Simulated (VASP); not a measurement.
# H4BrN (P-43m) in VASP: a series of runs

The runs below take H4BrN through single point, relaxation of cell and atoms, with PBE+D3(BJ).

All numbers are computed with VASP 6.6.1; they aren't measurements. Logs are shortened: lines on timing, memory, paths and dates and some standing lists are left out, and cuts for length are marked.

**1. The structure**

It takes space group P-43m (No. 215, cubic). Conventional cell: a = 3.990 Å, b = 3.990 Å, c = 3.990 Å, α = 90.00°, β = 90.00°, γ = 90.00°. H (site symmetry 3m) has 1 N at 1.04 Å as nearest neighbours. Br (site symmetry -43m) is surrounded by 4 H at 2.41 Å. Around N (site symmetry -43m) lie 4 H at 1.04 Å.

**2. Single point, PBE+D3(BJ)**

File INCAR:

```
SYSTEM = H4BrN
ALGO = Normal ; EDIFF = 1E-7
ENCUT = 520 ; GGA = PE
ISIF = 2 ; ISMEAR = 0
IVDW = 12 ; LASPH = .True.
LCHARG = .False. ; LREAL = .False.
LWAVE = .False. ; NBANDS = 17
NELM = 100 ; PREC = Accurate
SIGMA = 0.02
```

File KPOINTS:

```
k-points
0
Gamma
  6 6 6
  0 0 0
```

File POSCAR:

```
H4BrN
1.0
    3.9895289041      0.0000000000      0.0000000000
    0.0000000000      3.9895289041      0.0000000000
    0.0000000000      0.0000000000      3.9895289041
H Br N
4 1 1
Direct
    0.1507308553      0.1507308553      0.1507308553
    0.1507308553      0.8492691447      0.8492691447
    0.8492691447      0.8492691447      0.1507308553
    0.8492691447      0.1507308553      0.8492691447
    0.5000000000      0.5000000000      0.5000000000
    0.0000000000      0.0000000000      0.0000000000
```

Potentials or basis: VASP PAW PBE potentials, release 64 (H, Br, N).

Run with:

```console
> cat potpaw_PBE.64/H/POTCAR potpaw_PBE.64/Br/POTCAR potpaw_PBE.64/N/POTCAR > POTCAR
> mpirun -np 1 vasp_std > vasp.out
```

OUTCAR:

```text
SYSTEM = H4BrN
   EDIFF = 1E-7
   ENCUT = 520
   GGA = PE
   ISIF = 2
   ISMEAR = 0
   IVDW = 12
   LASPH = .True.
   LREAL = .False.
   NELM = 100
   PREC = Accurate
 IVDW          = 12

 ion  position               nearest neighbor table
   1  0.151  0.151  0.151-   6 1.04
   2  0.151  0.849  0.849-   6 1.04
   3  0.849  0.849  0.151-   6 1.04
   4  0.849  0.151  0.849-   6 1.04
   5  0.500  0.500  0.500-
   6  0.000  0.000  0.000-   1 1.04   2 1.04   3 1.04   4 1.04

  LATTYP: Found a simple cubic cell.
 ALAT       =     3.9895289041

  Lattice vectors:

 A1 = (   3.9895289041,   0.0000000000,   0.0000000000)
 A2 = (   0.0000000000,   3.9895289041,   0.0000000000)
 A3 = (   0.0000000000,   0.0000000000,   3.9895289041)

Analysis of symmetry for initial positions (statically):
=====================================================================
 Subroutine PRICEL returns:
 Original cell was already a primitive cell.

 Routine SETGRP: Setting up the symmetry group for a
 simple cubic supercell.

 Subroutine GETGRP returns: Found 24 space group operations
 (whereof 24 operations were pure point group operations)
 out of a pool of 48 trial point group operations.

The static configuration has the point symmetry T_d .

Analysis of symmetry for dynamics (positions and initial velocities):
=====================================================================
 Subroutine PRICEL returns:
 Original cell was already a primitive cell.

 Routine SETGRP: Setting up the symmetry group for a
 simple cubic supercell.

 Subroutine GETGRP returns: Found 24 space group operations
 (whereof 24 operations were pure point group operations)
 out of a pool of 48 trial point group operations.

The dynamic configuration has the point symmetry T_d .

 Subroutine INISYM returns: Found 24 space group operations
 (whereof 24 operations are pure point group operations),
 and found     1 'primitive' translations

----------------------------------------------------------------------------------------

                                     Primitive cell

  volume of cell :      63.4987

  direct lattice vectors                    reciprocal lattice vectors
     3.989528904  0.000000000  0.000000000     0.250656161  0.000000000  0.000000000
     0.000000000  3.989528904  0.000000000     0.000000000  0.250656161  0.000000000
     0.000000000  0.000000000  3.989528904     0.000000000  0.000000000  0.250656161

  length of vectors
     3.989528904  3.989528904  3.989528904     0.250656161  0.250656161  0.250656161

  position of ions in fractional coordinates (direct lattice)
     0.150730855  0.150730855  0.150730855
     0.150730855  0.849269145  0.849269145
     0.849269145  0.849269145  0.150730855
     0.849269145  0.150730855  0.849269145
     0.500000000  0.500000000  0.500000000
     0.000000000  0.000000000  0.000000000

  ion indices of the primitive-cell ions
   primitive index   ion index
                 1           1
                 2           2
                 3           3
                 4           4
                 5           5
                 6           6

----------------------------------------------------------------------------------------

 KPOINTS: k-points

Automatic generation of k-mesh.
 Grid dimensions read from file:
 generate k-points for:    6    6    6

 Generating k-lattice:

  Cartesian coordinates                     Fractional coordinates (reciprocal lattice)
     0.041776027  0.000000000  0.000000000     0.166666667  0.000000000  0.000000000
     0.000000000  0.041776027  0.000000000     0.000000000  0.166666667  0.000000000
     0.000000000  0.000000000  0.041776027     0.000000000  0.000000000  0.166666667

  Length of vectors
     0.041776027  0.041776027  0.041776027

  Shift w.r.t. Gamma in fractional coordinates (k-lattice)
     0.000000000  0.000000000  0.000000000

 Subroutine IBZKPT returns following result:
 ===========================================

 Found     20 irreducible k-points:

 Following reciprocal coordinates:
            Coordinates               Weight
  0.000000  0.000000  0.000000      1.000000
  0.166667  0.000000  0.000000      6.000000
  0.333333  0.000000  0.000000      6.000000
  0.500000  0.000000  0.000000      3.000000
  0.166667  0.166667  0.000000     12.000000
  0.333333  0.166667  0.000000     24.000000
[... 12 lines left out ...]
  0.500000  0.500000  0.333333      6.000000
  0.500000  0.500000  0.500000      1.000000
   k-points           NKPTS =     20   k-points in BZ     NKDIM =     20   number of bands    NBANDS=     17
   number of dos      NEDOS =    301   number of ions     NIONS =      6
   total plane-waves  NPLWV =  27000
   dimension x,y,z NGX =    30 NGY =   30 NGZ =   30
   dimension x,y,z NGXF=    60 NGYF=   60 NGZF=   60
   ions per type =               4   1   1
   NGX,Y,Z   is equivalent  to a cutoff of  12.50, 12.50, 12.50 a.u.
[... 73 lines left out ...]
      4      -7.7620      2.00000
      5      -7.7620      2.00000
      6      -0.3811      2.00000
[... 9 lines left out ...]
     16      14.5046      0.00000
     17      14.5046      0.00000

 k-point     2 :       0.1667    0.0000    0.0000
  band No.  band energies     occupation
      1     -18.4963      2.00000
      2     -13.0038      2.00000
      3      -7.7812      2.00000
      4      -7.7406      2.00000
      5      -7.7406      2.00000
      6      -0.9550      2.00000
[... 9 lines left out ...]
     16      13.5215      0.00000
     17      13.5216      0.00000

 k-point     3 :       0.3333    0.0000    0.0000
  band No.  band energies     occupation
      1     -18.4516      2.00000
      2     -13.0345      2.00000
      3      -7.8054      2.00000
      4      -7.6971      2.00000
      5      -7.6971      2.00000
      6      -1.8269      2.00000
[... 9 lines left out ...]
     16      12.2607      0.00000
     17      12.2607      0.00000

 k-point     4 :       0.5000    0.0000    0.0000
  band No.  band energies     occupation
      1     -18.4286      2.00000
      2     -13.0516      2.00000
      3      -7.8098      2.00000
      4      -7.6748      2.00000
      5      -7.6748      2.00000
      6      -2.1911      2.00000
[... 9 lines left out ...]
     16      11.7336      0.00000
     17      11.7336      0.00000

 k-point     5 :       0.1667    0.1667    0.0000
  band No.  band energies     occupation
      1     -18.4762      2.00000
      2     -13.0015      2.00000
      3      -7.8622      2.00000
      4      -7.7335      2.00000
      5      -7.6907      2.00000
      6      -1.1066      2.00000
[... 9 lines left out ...]
     16      13.0051      0.00000
     17      13.7898      0.00000

 k-point     6 :       0.3333    0.1667    0.0000
  band No.  band energies     occupation
      1     -18.4354      2.00000
      2     -12.9998      2.00000
      3      -7.9173      2.00000
      4      -7.7562      2.00000
      5      -7.6534      2.00000
      6      -1.7046      2.00000
[... 9 lines left out ...]
     16      12.3252      0.00000
     17      12.8712      0.00000
[... 201 lines left out ...]
 k-point    17 :       0.3333    0.3333    0.3333
  band No.  band energies     occupation
      1     -18.3617      2.00000
      2     -12.8052      2.00000
      3      -7.9510      2.00000
      4      -7.9510      2.00000
      5      -7.9170      2.00000
      6      -1.4144      2.00000
[... 9 lines left out ...]
     16      13.8743      0.00000
     17      13.8743      0.00000

 k-point    18 :       0.5000    0.3333    0.3333
  band No.  band energies     occupation
      1     -18.3479      2.00000
      2     -12.7619      2.00000
      3      -8.0442      2.00000
      4      -7.9374      2.00000
      5      -7.9133      2.00000
      6      -1.6280      2.00000
[... 9 lines left out ...]
     16      13.9100      0.00000
     17      15.8278      0.00000

 k-point    19 :       0.5000    0.5000    0.3333
  band No.  band energies     occupation
      1     -18.3351      2.00000
      2     -12.7159      2.00000
      3      -8.0332      2.00000
      4      -8.0332      2.00000
      5      -7.8882      2.00000
      6      -1.6594      2.00000
[... 9 lines left out ...]
     16      15.0381      0.00000
     17      16.9527      0.00000

 k-point    20 :       0.5000    0.5000    0.5000
  band No.  band energies     occupation
      1     -18.3229      2.00000
      2     -12.6740      2.00000
      3      -7.9903      2.00000
      4      -7.9903      2.00000
      5      -7.9903      2.00000
      6      -1.7675      2.00000
[... 9 lines left out ...]
     16      17.0852      0.00000
     17      17.1093      0.00000

------------------------ aborting loop because EDIFF is reached ----------------------------------------

 Edisp (eV)   -0.50831

 E8    (eV) :    -0.1516

  FORCE on cell =-STRESS in cart. coord.  units (eV):
  Direction    XX          YY          ZZ          XY          YZ          ZX
  --------------------------------------------------------------------------------------
  -------------------------------------------------------------------------------------
  Total      -0.08064    -0.08064    -0.08064    -0.00000     0.00000     0.00000
  in kB      -2.03473    -2.03473    -2.03473    -0.00000     0.00000     0.00000
  external pressure =       -2.03 kB  Pullay stress =        0.00 kB

 VOLUME and BASIS-vectors are now :
 -----------------------------------------------------------------------------
  energy-cutoff  :      520.00
  volume of cell :       63.50
      direct lattice vectors                 reciprocal lattice vectors
     3.989528904  0.000000000  0.000000000     0.250656161  0.000000000  0.000000000
     0.000000000  3.989528904  0.000000000     0.000000000  0.250656161  0.000000000
     0.000000000  0.000000000  3.989528904     0.000000000  0.000000000  0.250656161

 POSITION                                       TOTAL-FORCE (eV/Angst)
 -----------------------------------------------------------------------------------
      0.60135      0.60135      0.60135        -0.005211     -0.005211     -0.005211
      0.60135      3.38818      3.38818        -0.005211      0.005211      0.005211
      3.38818      3.38818      0.60135         0.005211      0.005211     -0.005211
      3.38818      0.60135      3.38818         0.005211     -0.005211      0.005211
      1.99476      1.99476      1.99476         0.000000     -0.000000     -0.000000
      0.00000      0.00000      0.00000         0.000000      0.000000     -0.000000
 -----------------------------------------------------------------------------------
    total drift:                                0.000000      0.000000      0.000000

  FREE ENERGIE OF THE ION-ELECTRON SYSTEM (eV)
  ---------------------------------------------------
  free  energy   TOTEN  =       -27.2532053253 eV

  energy  without entropy=      -27.2532053253  energy(sigma->0) =      -27.25320533
```

It took 21 s on 1 thread of Intel Xeon Platinum 8488C (Sapphire Rapids), shared host; peak memory 0.18 GiB.

Results:

| Property | Result |
| --- | --- |
| Free energy | -27.2532 eV |
| Pressure | -0.2 GPa |
| Largest force | 0.009 eV/Å |
| Band gap on the k mesh | 4.25 eV, indirect (least direct gap 4.31 eV) |
| Dispersion energy per atom | -0.085 eV |

Forces on the atoms (eV/Å):
```
H   -0.005 -0.005 -0.005
H   -0.005  0.005  0.005
H    0.005  0.005 -0.005
H    0.005 -0.005  0.005
Br   0.000  0.000  0.000
N    0.000  0.000  0.000
```

Levels at points of the mesh, in eV from the valence-band top:
| k point | band 5 | band 6 | band 7 | band 8 | band 9 | band 10 | band 11 | band 12 |
| --- | --- | --- | --- | --- | --- | --- | --- | --- |
| (0.00, 0.00, 0.00) | -7.44 | -0.06 | -0.06 | -0.06 | 4.25 | 6.99 | 6.99 | 9.68 |
| (0.50, 0.00, 0.00) | -7.36 | -1.87 | -0.20 | -0.20 | 7.15 | 8.21 | 9.00 | 9.46 |
| (0.50, 0.50, 0.00) | -7.25 | -1.02 | -1.02 | 0.00 | 5.66 | 6.56 | 8.01 | 8.01 |
| (0.50, 0.50, 0.50) | -7.67 | -1.45 | -1.45 | -1.45 | 7.94 | 7.94 | 7.94 | 10.19 |

**3. Relaxation of cell and atoms, PBE+D3(BJ)**

This run uses another cell than the first one, of 10.67 Å³/atom, 1.008 times its volume.

File INCAR:

```
SYSTEM = H4BrN
  PREC = Accurate
  ENCUT = 600
  EDIFF = 1E-6
  ISMEAR = 0
  SIGMA = 0.02
  LREAL = .FALSE.
  LASPH = .TRUE.
  NELM = 100
  ALGO = Normal
  ISIF = 3
  LWAVE = .FALSE.
  LCHARG = .FALSE.
  GGA = PE
  IVDW = 12
  IBRION = 2
  NSW = 100
  EDIFFG = -0.005
```

File KPOINTS:

```
Automatic mesh
0
G
  6 6 6
  0 0 0
```

File POSCAR:

```
H4BrN
1.0
    4.0000000000      0.0000000000      0.0000000000
    0.0000000000      4.0000000000      0.0000000000
    0.0000000000      0.0000000000      4.0000000000
H Br N
4 1 1
Direct
    0.1480000000      0.1480000000      0.1480000000
    0.1480000000      0.8520000000      0.8520000000
    0.8520000000      0.8520000000      0.1480000000
    0.8520000000      0.1480000000      0.8520000000
    0.5000000000      0.5000000000      0.5000000000
    0.0000000000      0.0000000000      0.0000000000
```

Potentials or basis: VASP PAW PBE potentials, release 64 (H, Br, N).

Run with:

```console
> cat potpaw_PBE.64/H/POTCAR potpaw_PBE.64/Br/POTCAR potpaw_PBE.64/N/POTCAR > POTCAR
> mpirun -np 1 vasp_std > vasp.out
```

Run time: 71 s. Hardware: 1 thread of Intel Xeon Platinum 8488C (Sapphire Rapids), shared host; peak memory 0.2 GiB.

It converged, with:

| Quantity | Value |
| --- | --- |
| Free energy | -27.2587 eV |
| Relaxed volume | 10.52 Å³/atom |
| Relaxed cell | a = 3.982 Å, b = 3.982 Å, c = 3.982 Å, α = 90.00°, β = 90.00°, γ = 90.00° |
| Space group after relaxing (to 0.05 Å) | P-43m (No. 215) |
| Energy gained by relaxing | 3.2 meV/atom |
| Ionic steps | 10 |
| Pressure after relaxing | 0.0 GPa |
| Band gap on the k mesh | 4.28 eV, indirect (least direct gap 4.34 eV) |
| Dispersion energy per atom | -0.085 eV |

The path:
```tsv
step	energy change (eV)	largest force (eV/Å)	pressure (GPa)	volume (Å³)
1	0.0000	0.5931	1.73	64.00
2	0.0079	0.6132	-2.82	65.07
3	-0.0174	0.0205	-0.40	64.48
4	-0.0174	0.0309	-0.37	64.47
5	-0.0180	0.0280	-0.29	64.26
6	-0.0191	0.0209	-0.11	63.64
7	-0.0189	0.0080	0.30	62.40
8	-0.0194	0.0162	0.06	63.13
9	-0.0193	0.0464	-0.19	63.16
10	-0.0195	0.0008	-0.01	63.14
```

Final structure:
```xyz
6
Lattice="3.9819 0.0000 0.0000 0.0000 3.9819 0.0000 0.0000 0.0000 3.9819" Properties=species:S:1:pos:R:3 pbc="T T T"
H     0.6012    0.6012    0.6012
H     0.6012    3.3807    3.3807
H     3.3807    3.3807    0.6012
H     3.3807    0.6012    3.3807
Br    1.9910    1.9910    1.9910
N     0.0000    0.0000    0.0000
```

Levels at points of the mesh, in eV from the valence-band top:
| k point | band 4 | band 5 | band 6 | band 7 | band 8 | band 9 | band 10 | band 11 | band 12 |
| --- | --- | --- | --- | --- | --- | --- | --- | --- | --- |
| (0.00, 0.00, 0.00) | -7.43 | -7.43 | -0.06 | -0.06 | -0.06 | 4.28 | 6.98 | 6.98 | 9.70 |
| (0.50, 0.00, 0.00) | -7.35 | -7.35 | -1.89 | -0.21 | -0.21 | 7.18 | 8.25 | 9.01 | 9.48 |
| (0.50, 0.50, 0.00) | -7.84 | -7.24 | -1.02 | -1.02 | 0.00 | 5.67 | 6.57 | 8.02 | 8.02 |
| (0.50, 0.50, 0.50) | -7.67 | -7.67 | -1.46 | -1.46 | -1.46 | 7.96 | 7.96 | 7.96 | 10.23 |

**4. Single point, PBE+D3(BJ)**

This run uses another cell than the first one, of 10.67 Å³/atom, 1.008 times its volume.

File INCAR:

```
SYSTEM = H4BrN
PREC = Accurate
ENCUT = 520
EDIFF = 1E-6
ISMEAR = 0
SIGMA = 0.1
LREAL = .False.
LASPH = .True.
NELM = 100
ALGO = Fast
ISIF = 2
LWAVE = .False.
LCHARG = .False.
GGA = PE
IVDW = 12
NBANDS = 17
```

File KPOINTS:

```
Automatic mesh
0
Gamma
  4 4 4
  0 0 0
```

POSCAR is that of step 3.

Run with:

```console
> cat potpaw_PBE.64/H/POTCAR potpaw_PBE.64/Br/POTCAR potpaw_PBE.64/N/POTCAR > POTCAR
> mpirun -np 1 vasp_std > vasp.out
```

It took 13 s on 1 thread of Intel Xeon Platinum 8488C (Sapphire Rapids), shared host; peak memory 0.17 GiB.

It converged, with:

| Item | Value |
| --- | --- |
| Free energy | -27.2314 eV |
| Pressure | 1.7 GPa |
| Largest force | 0.592 eV/Å |
| Band gap on the k mesh | 4.23 eV, indirect (least direct gap 4.32 eV) |
| Dispersion energy per atom | -0.084 eV |

Forces in eV/Å, atoms in the order of the input:
```
H    0.342  0.342  0.342
H    0.342 -0.342 -0.342
H   -0.342 -0.342  0.342
H   -0.342  0.342 -0.342
Br   0.000  0.000  0.000
N    0.000  0.000  0.000
```

Levels at points of the mesh, in eV from the valence-band top:
```
           k point  band 5  band 6  band 7  band 8  band 9  band 10  band 11  band 12
(0.00, 0.00, 0.00)   -7.71   -0.09   -0.09   -0.09    4.23     6.96     6.96     9.75
(0.50, 0.00, 0.00)   -7.63   -1.86   -0.21   -0.21    7.07     8.19     8.99     9.51
(0.50, 0.50, 0.00)   -7.54   -1.06   -1.06    0.00    5.67     6.57     8.06     8.06
(0.50, 0.50, 0.50)   -7.92   -1.44   -1.44   -1.44    7.87     7.87     7.87    10.20
```

**5. The runs side by side**

```csv
task,cell,k mesh,cutoff (eV),smearing,gap on the mesh (eV),pressure (GPa),largest force (eV/Å)
single point,"P-43m, 10.58 Å³/atom",6 × 6 × 6,520,gaussian 0.02 eV,4.25,-0.2,0.01
relaxation of cell and atoms,relaxed,6 × 6 × 6,600,gaussian 0.02 eV,4.28,0.0,-
single point,"P-43m, 10.67 Å³/atom",4 × 4 × 4,520,gaussian 0.1 eV,4.23,1.7,0.59
```

Alike in all rows: level PBE+D3(BJ); potentials or basis VASP PAW PBE potentials, release 64 (H, Br, N); no spin polarisation.

Total energies depend on the potentials used, so only differences within one code and one set of settings carry meaning.
